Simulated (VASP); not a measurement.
## HgBr (Kuzminite) under changes of volume

One of the cells (30.788 Å³/atom); the others are scaled copies at fixed shape and fractional positions:

```xyz
4
Lattice="-2.3454 2.3454 5.5968 2.3454 -2.3454 5.5968 2.3454 2.3454 -5.5968" Properties=species:S:1:pos:R:3 pbc="T T T"
Hg    0.0000    0.0000    9.8952
Hg    0.0000    0.0000    1.2985
Br    0.0000    0.0000    7.3094
Br    0.0000    0.0000    3.8842
```

* Program: VASP 6.6.1
* Functional: PBE
* Potentials or basis: VASP PAW PBE potentials, release 64 (Hg, Br)
* Cutoff: 520 eV
* k mesh: 8 × 8 × 8
* Occupations: fermi-dirac, width 0.05 eV
* Spin: no spin polarisation

```tsv
volume (Å³/atom)	energy over the lowest point (meV/atom)	pressure (GPa)	gap on the mesh (eV)	largest force (eV/Å)
28.374	66.21	6.0	2.12	0.518
28.977	45.91	4.8	2.08	0.377
29.581	?	?	?	?
30.788	8.91	1.9	1.95	0.099
31.392	3.12	1.1	1.91	0.074
31.996	0.00	0.5	1.87	0.163
```

What does the run at 29.581 Å³/atom give?

Energy over the lowest point 29.91 meV/atom; pressure 3.7 GPa; gap on the mesh 2.03 eV; largest force 0.249 eV/Å.

Worked out: A Birch-Murnaghan fit of order 3 (a polynomial in V^(-2/3)) to the other rows has its minimum at 32.50 Å³/atom, just outside them, with B0 = V·E''(V) = 31 GPa and B' = 5.4 at fixed shape and positions, which overstates the stiffness. It gives 29.89 meV/atom at 29.581 Å³/atom, against the run's 29.91, and -dE/dV = 3.7 GPa, against 3.7. A straight line through the other rows of the gap, of slope -2.1 eV per unit of ln V, gives 2.03 eV, against the run's 2.03.

Energies are extrapolated to zero smearing.


A mesh can miss the band edges.

Time and hardware: 6 timed runs behind this (PBE equation of state; inputs of 4 atoms) took 3.2 to 4.9 min of wall time each (median 3.7 min), on one MPI rank of Intel Xeon Platinum 8488C (Sapphire Rapids). Launch command: `mpirun -np 1 vasp_std > vasp.out`. The hosts were shared with other jobs, which can slow a run.
